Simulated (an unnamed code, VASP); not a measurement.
# Cross-check of ZrO2 between VASP and the unnamed code, part 2 of 3

One calculation is typed for both programs; each brings its own data sets. How far apart do they land? The cell is taken from a series of runs on this material, whose earlier steps may have relaxed, scaled, displaced or heated it; both programs get it as it stands.

VASP 6.6.1 and the unnamed code.

So far: The starting structure; VASP: zone-centre phonons, LDA.

### 2. VASP: zone-centre phonons, LDA (continued)

Level of this step: LDA; plane waves and PAW (O, Zr_sv) (VASP).

Parts of OUTCAR (step 2):

```text
ion  position               nearest neighbor table
   1  0.000  0.500  0.217-   5 2.07   5 2.07   6 2.26   6 2.26
   2  0.000  0.500  0.717-   6 2.07   6 2.07   5 2.26   5 2.26
   3  0.500  0.000  0.283-   6 2.07   6 2.07   5 2.26   5 2.26
   4  0.500  0.000  0.783-   5 2.07   5 2.07   6 2.26   6 2.26
   5  0.000  0.000  0.000-   1 2.07   4 2.07   1 2.07   4 2.07   3 2.26   2 2.26   3 2.26   2 2.26
                             6 3.53   6 3.53   6 3.53   6 3.53   6 3.53   6 3.53   6 3.53   6 3.53
   6  0.500  0.500  0.500-   2 2.07   3 2.07   3 2.07   2 2.07   1 2.26   4 2.26   1 2.26   4 2.26
                             5 3.53   5 3.53   5 3.53   5 3.53   5 3.53   5 3.53   5 3.53   5 3.53

  LATTYP: Found a simple tetragonal cell.
 ALAT       =     3.5177901422
 C/A-ratio  =     1.4270989717

 Subroutine GETGRP returns: Found 16 space group operations
 (whereof  8 operations were pure point group operations)

The static configuration has the point symmetry D_2d.
 The point group associated with its full space group is D_4h.

 Found     60 irreducible k-points:

   k-points           NKPTS =     60   k-points in BZ     NKDIM =     60   number of bands    NBANDS=     30

   dimension x,y,z NGX =    28 NGY =   28 NGZ =   40
   dimension x,y,z NGXF=    56 NGYF=   56 NGZF=   80

   ENCUT  =  600.0 eV  44.10 Ry    6.64 a.u.   7.03  7.03 10.03*2*pi/ulx,y,z

   NELECT =      48.0000    total number of electrons

 k-points in reciprocal lattice and weights: Automatic mesh
   0.00000000  0.00000000  0.00000000       0.003
   0.12500000  0.00000000  0.00000000       0.010
   0.25000000  0.00000000  0.00000000       0.010
   0.37500000  0.00000000  0.00000000       0.010
   0.50000000  0.00000000  0.00000000       0.005
   0.12500000  0.12500000  0.00000000       0.010
   0.25000000  0.12500000  0.00000000       0.021
   0.37500000  0.12500000  0.00000000       0.021
   0.50000000  0.12500000  0.00000000       0.010
[...]
0.50000000  0.37500000  0.50000000       0.010
   0.50000000  0.50000000  0.50000000       0.003

 average (electrostatic) potential at core
       1 -67.1256       2 -67.1256       3 -67.1256       4 -67.1256       5 -74.5429
       6 -74.5429

 Eigenvectors and eigenvalues of the dynamical matrix
 ----------------------------------------------------

   1 f  =   21.036508 THz   132.176277 2PiTHz  701.702372 cm-1    86.999967 meV
             X         Y         Z           dx          dy          dz
      0.000000  1.758895  1.087200    -0.000000    0.000000    0.500000
      0.000000  1.758895  3.597317     0.000000   -0.000000   -0.500000
      1.758895  0.000000  1.422917     0.000000   -0.000000    0.500000
      1.758895  0.000000  3.933035    -0.000000    0.000000   -0.500000
      0.000000  0.000000  0.000000     0.000000   -0.000000   -0.000000
      1.758895  1.758895  2.510117     0.000000    0.000000   -0.000000

   2 f  =   20.212831 THz   127.000965 2PiTHz  674.227478 cm-1    83.593516 meV
             X         Y         Z           dx          dy          dz
      0.000000  1.758895  1.087200     0.027003   -0.561265    0.000000
      0.000000  1.758895  3.597317    -0.418339    0.036228   -0.000000
      1.758895  0.000000  1.422917    -0.027003    0.561265    0.000000
      1.758895  0.000000  3.933035     0.418339   -0.036228   -0.000000
      0.000000  0.000000  0.000000    -0.053228    0.071413    0.000000
      1.758895  1.758895  2.510117     0.053228   -0.071413    0.000000

   3 f  =   20.212831 THz   127.000965 2PiTHz  674.227478 cm-1    83.593516 meV
             X         Y         Z           dx          dy          dz
      0.000000  1.758895  1.087200     0.036228    0.418339    0.000000
      0.000000  1.758895  3.597317    -0.561265   -0.027003   -0.000000
      1.758895  0.000000  1.422917    -0.036228   -0.418339   -0.000000
      1.758895  0.000000  3.933035     0.561265    0.027003   -0.000000
      0.000000  0.000000  0.000000    -0.071413   -0.053228   -0.000000
      1.758895  1.758895  2.510117     0.071413    0.053228    0.000000

   4 f  =   18.733763 THz   117.707705 2PiTHz  624.891073 cm-1    77.476584 meV
             X         Y         Z           dx          dy          dz
      0.000000  1.758895  1.087200     0.000000   -0.000000   -0.488685
      0.000000  1.758895  3.597317    -0.000000    0.000000    0.488685
      1.758895  0.000000  1.422917    -0.000000    0.000000    0.488685
      1.758895  0.000000  3.933035     0.000000   -0.000000   -0.488685
      0.000000  0.000000  0.000000    -0.000000    0.000000    0.149581
      1.758895  1.758895  2.510117    -0.000000    0.000000   -0.149581

   5 f  =   15.329946 THz    96.320891 2PiTHz  511.351955 cm-1    63.399534 meV
             X         Y         Z           dx          dy          dz
      0.000000  1.758895  1.087200    -0.688601   -0.010268   -0.000000
      0.000000  1.758895  3.597317    -0.046243   -0.152894   -0.000000
      1.758895  0.000000  1.422917     0.688601    0.010268    0.000000
      1.758895  0.000000  3.933035     0.046243    0.152894    0.000000
      0.000000  0.000000  0.000000     0.014110   -0.003133   -0.000000
      1.758895  1.758895  2.510117    -0.014110    0.003133    0.000000

   6 f  =   15.329946 THz    96.320891 2PiTHz  511.351955 cm-1    63.399534 meV
             X         Y         Z           dx          dy          dz
      0.000000  1.758895  1.087200     0.152894   -0.046243    0.000000
      0.000000  1.758895  3.597317     0.010268   -0.688601    0.000000
      1.758895  0.000000  1.422917    -0.152894    0.046243   -0.000000
      1.758895  0.000000  3.933035    -0.010268    0.688601   -0.000000
      0.000000  0.000000  0.000000    -0.003133   -0.014110    0.000000
      1.758895  1.758895  2.510117     0.003133    0.014110   -0.000000

   7 f  =   13.683089 THz    85.973384 2PiTHz  456.418723 cm-1    56.588684 meV
             X         Y         Z           dx          dy          dz
      0.000000  1.758895  1.087200     0.052559    0.544836    0.000000
      0.000000  1.758895  3.597317    -0.371566   -0.077068    0.000000
      1.758895  0.000000  1.422917     0.052559    0.544836   -0.000000
      1.758895  0.000000  3.933035    -0.371566   -0.077068   -0.000000
      0.000000  0.000000  0.000000     0.133795   -0.196187    0.000000
      1.758895  1.758895  2.510117     0.133795   -0.196187   -0.000000

   8 f  =   13.683089 THz    85.973384 2PiTHz  456.418723 cm-1    56.588684 meV
             X         Y         Z           dx          dy          dz
      0.000000  1.758895  1.087200     0.077068   -0.371566    0.000000
      0.000000  1.758895  3.597317    -0.544836    0.052559    0.000000
      1.758895  0.000000  1.422917     0.077068   -0.371566   -0.000000
      1.758895  0.000000  3.933035    -0.544836    0.052559   -0.000000
      0.000000  0.000000  0.000000     0.196187    0.133795   -0.000000
      1.758895  1.758895  2.510117     0.196187    0.133795   -0.000000

   9 f  =   10.575482 THz    66.447713 2PiTHz  352.760106 cm-1    43.736659 meV
             X         Y         Z           dx          dy          dz
      0.000000  1.758895  1.087200     0.000000    0.000000   -0.105770
      0.000000  1.758895  3.597317    -0.000000   -0.000000    0.105770
      1.758895  0.000000  1.422917     0.000000    0.000000    0.105770
      1.758895  0.000000  3.933035    -0.000000   -0.000000   -0.105770
      0.000000  0.000000  0.000000     0.000000   -0.000000   -0.691105
      1.758895  1.758895  2.510117    -0.000000    0.000000    0.691105

  10 f  =   10.547552 THz    66.272224 2PiTHz  351.828464 cm-1    43.621150 meV
             X         Y         Z           dx          dy          dz
      0.000000  1.758895  1.087200    -0.000000    0.000000    0.430140
      0.000000  1.758895  3.597317     0.000000   -0.000000    0.430140
      1.758895  0.000000  1.422917    -0.000000    0.000000    0.430140
      1.758895  0.000000  3.933035     0.000000   -0.000000    0.430140
      0.000000  0.000000  0.000000    -0.000000   -0.000000   -0.360498
      1.758895  1.758895  2.510117     0.000000    0.000000   -0.360498

  11 f  =    7.198336 THz    45.228480 2PiTHz  240.110648 cm-1    29.769913 meV
             X         Y         Z           dx          dy          dz
      0.000000  1.758895  1.087200     0.000000   -0.000000    0.500000
      0.000000  1.758895  3.597317    -0.000000    0.000000    0.500000
      1.758895  0.000000  1.422917     0.000000   -0.000000   -0.500000
      1.758895  0.000000  3.933035     0.000000    0.000000   -0.500000
      0.000000  0.000000  0.000000     0.000000   -0.000000   -0.000000
      1.758895  1.758895  2.510117    -0.000000   -0.000000   -0.000000

  12 f  =    6.147565 THz    38.626287 2PiTHz  205.060680 cm-1    25.424273 meV
             X         Y         Z           dx          dy          dz
      0.000000  1.758895  1.087200     0.651172    0.000401   -0.000000
      0.000000  1.758895  3.597317    -0.005067   -0.051590   -0.000000
      1.758895  0.000000  1.422917     0.651172    0.000401    0.000000
      1.758895  0.000000  3.933035    -0.005067   -0.051590    0.000000
      0.000000  0.000000  0.000000    -0.269872    0.021381   -0.000000
      1.758895  1.758895  2.510117    -0.269872    0.021381   -0.000000

  13 f  =    6.147565 THz    38.626287 2PiTHz  205.060680 cm-1    25.424273 meV
             X         Y         Z           dx          dy          dz
      0.000000  1.758895  1.087200     0.051590   -0.005067   -0.000000
      0.000000  1.758895  3.597317    -0.000401    0.651172   -0.000000
      1.758895  0.000000  1.422917     0.051590   -0.005067    0.000000
      1.758895  0.000000  3.933035    -0.000401    0.651172    0.000000
      0.000000  0.000000  0.000000    -0.021381   -0.269872   -0.000000
      1.758895  1.758895  2.510117    -0.021381   -0.269872    0.000000
    [... 43 further lines ...]
      0.000000  0.000000  0.000000     0.116255    0.597333   -0.000000
      1.758895  1.758895  2.510117     0.116255    0.597333   -0.000000

 MACROSCOPIC STATIC DIELECTRIC TENSOR IONIC CONTRIBUTION
 ------------------------------------------------------
          28.336260    -0.000000     0.000000
          -0.000000    28.336260     0.000000
           0.000000     0.000000    15.130955
 ------------------------------------------------------

 ELASTIC MODULI CONTR FROM IONIC RELAXATION (kBar)
 Direction    XX          YY          ZZ          XY          YZ          ZX
 --------------------------------------------------------------------------------
 XX        -776.3522    343.8477   -501.5310      0.0000     -0.0000      0.0000
 YY         343.8477   -776.3522   -501.5310      0.0000      0.0000      0.0000
 ZZ        -501.5310   -501.5310  -1163.1482      0.0000     -0.0000      0.0000
 XY           0.0000      0.0000      0.0000      0.0000      0.0000      0.0000
 YZ          -0.0000      0.0000     -0.0000      0.0000   -630.9873      0.0000
 ZX           0.0000      0.0000      0.0000      0.0000      0.0000   -651.4568
 --------------------------------------------------------------------------------

 PIEZOELECTRIC TENSOR IONIC CONTR  for field in x, y, z        (C/m^2)
          XX          YY          ZZ          XY          YZ          ZX
  --------------------------------------------------------------------------------
  x     0.00000    -0.00000     0.00000     0.00000     0.00000    -0.00000
  y    -0.00000     0.00000    -0.00000     0.00000     0.00000    -0.00000
  z    -0.00000     0.00000    -0.00000     0.00000    -0.00000     0.00000
```

(Continued in part 3 of 3.)

[Lines on the potential files, build, host, timing and source positions are cut from VASP's logs without a mark.]

[Logs are printed without paths, hosts, clocks, repeated set-up lines and the standing remarks that a program may print on its own settings, such as how far it seeks lower states.]

[Hosts, paths, dates, database ids (printed as entryN), source tags and the programs' standing remarks are cut or masked in the printed files.]

[VASP runs that did not converge can be left out without a line of their own.]
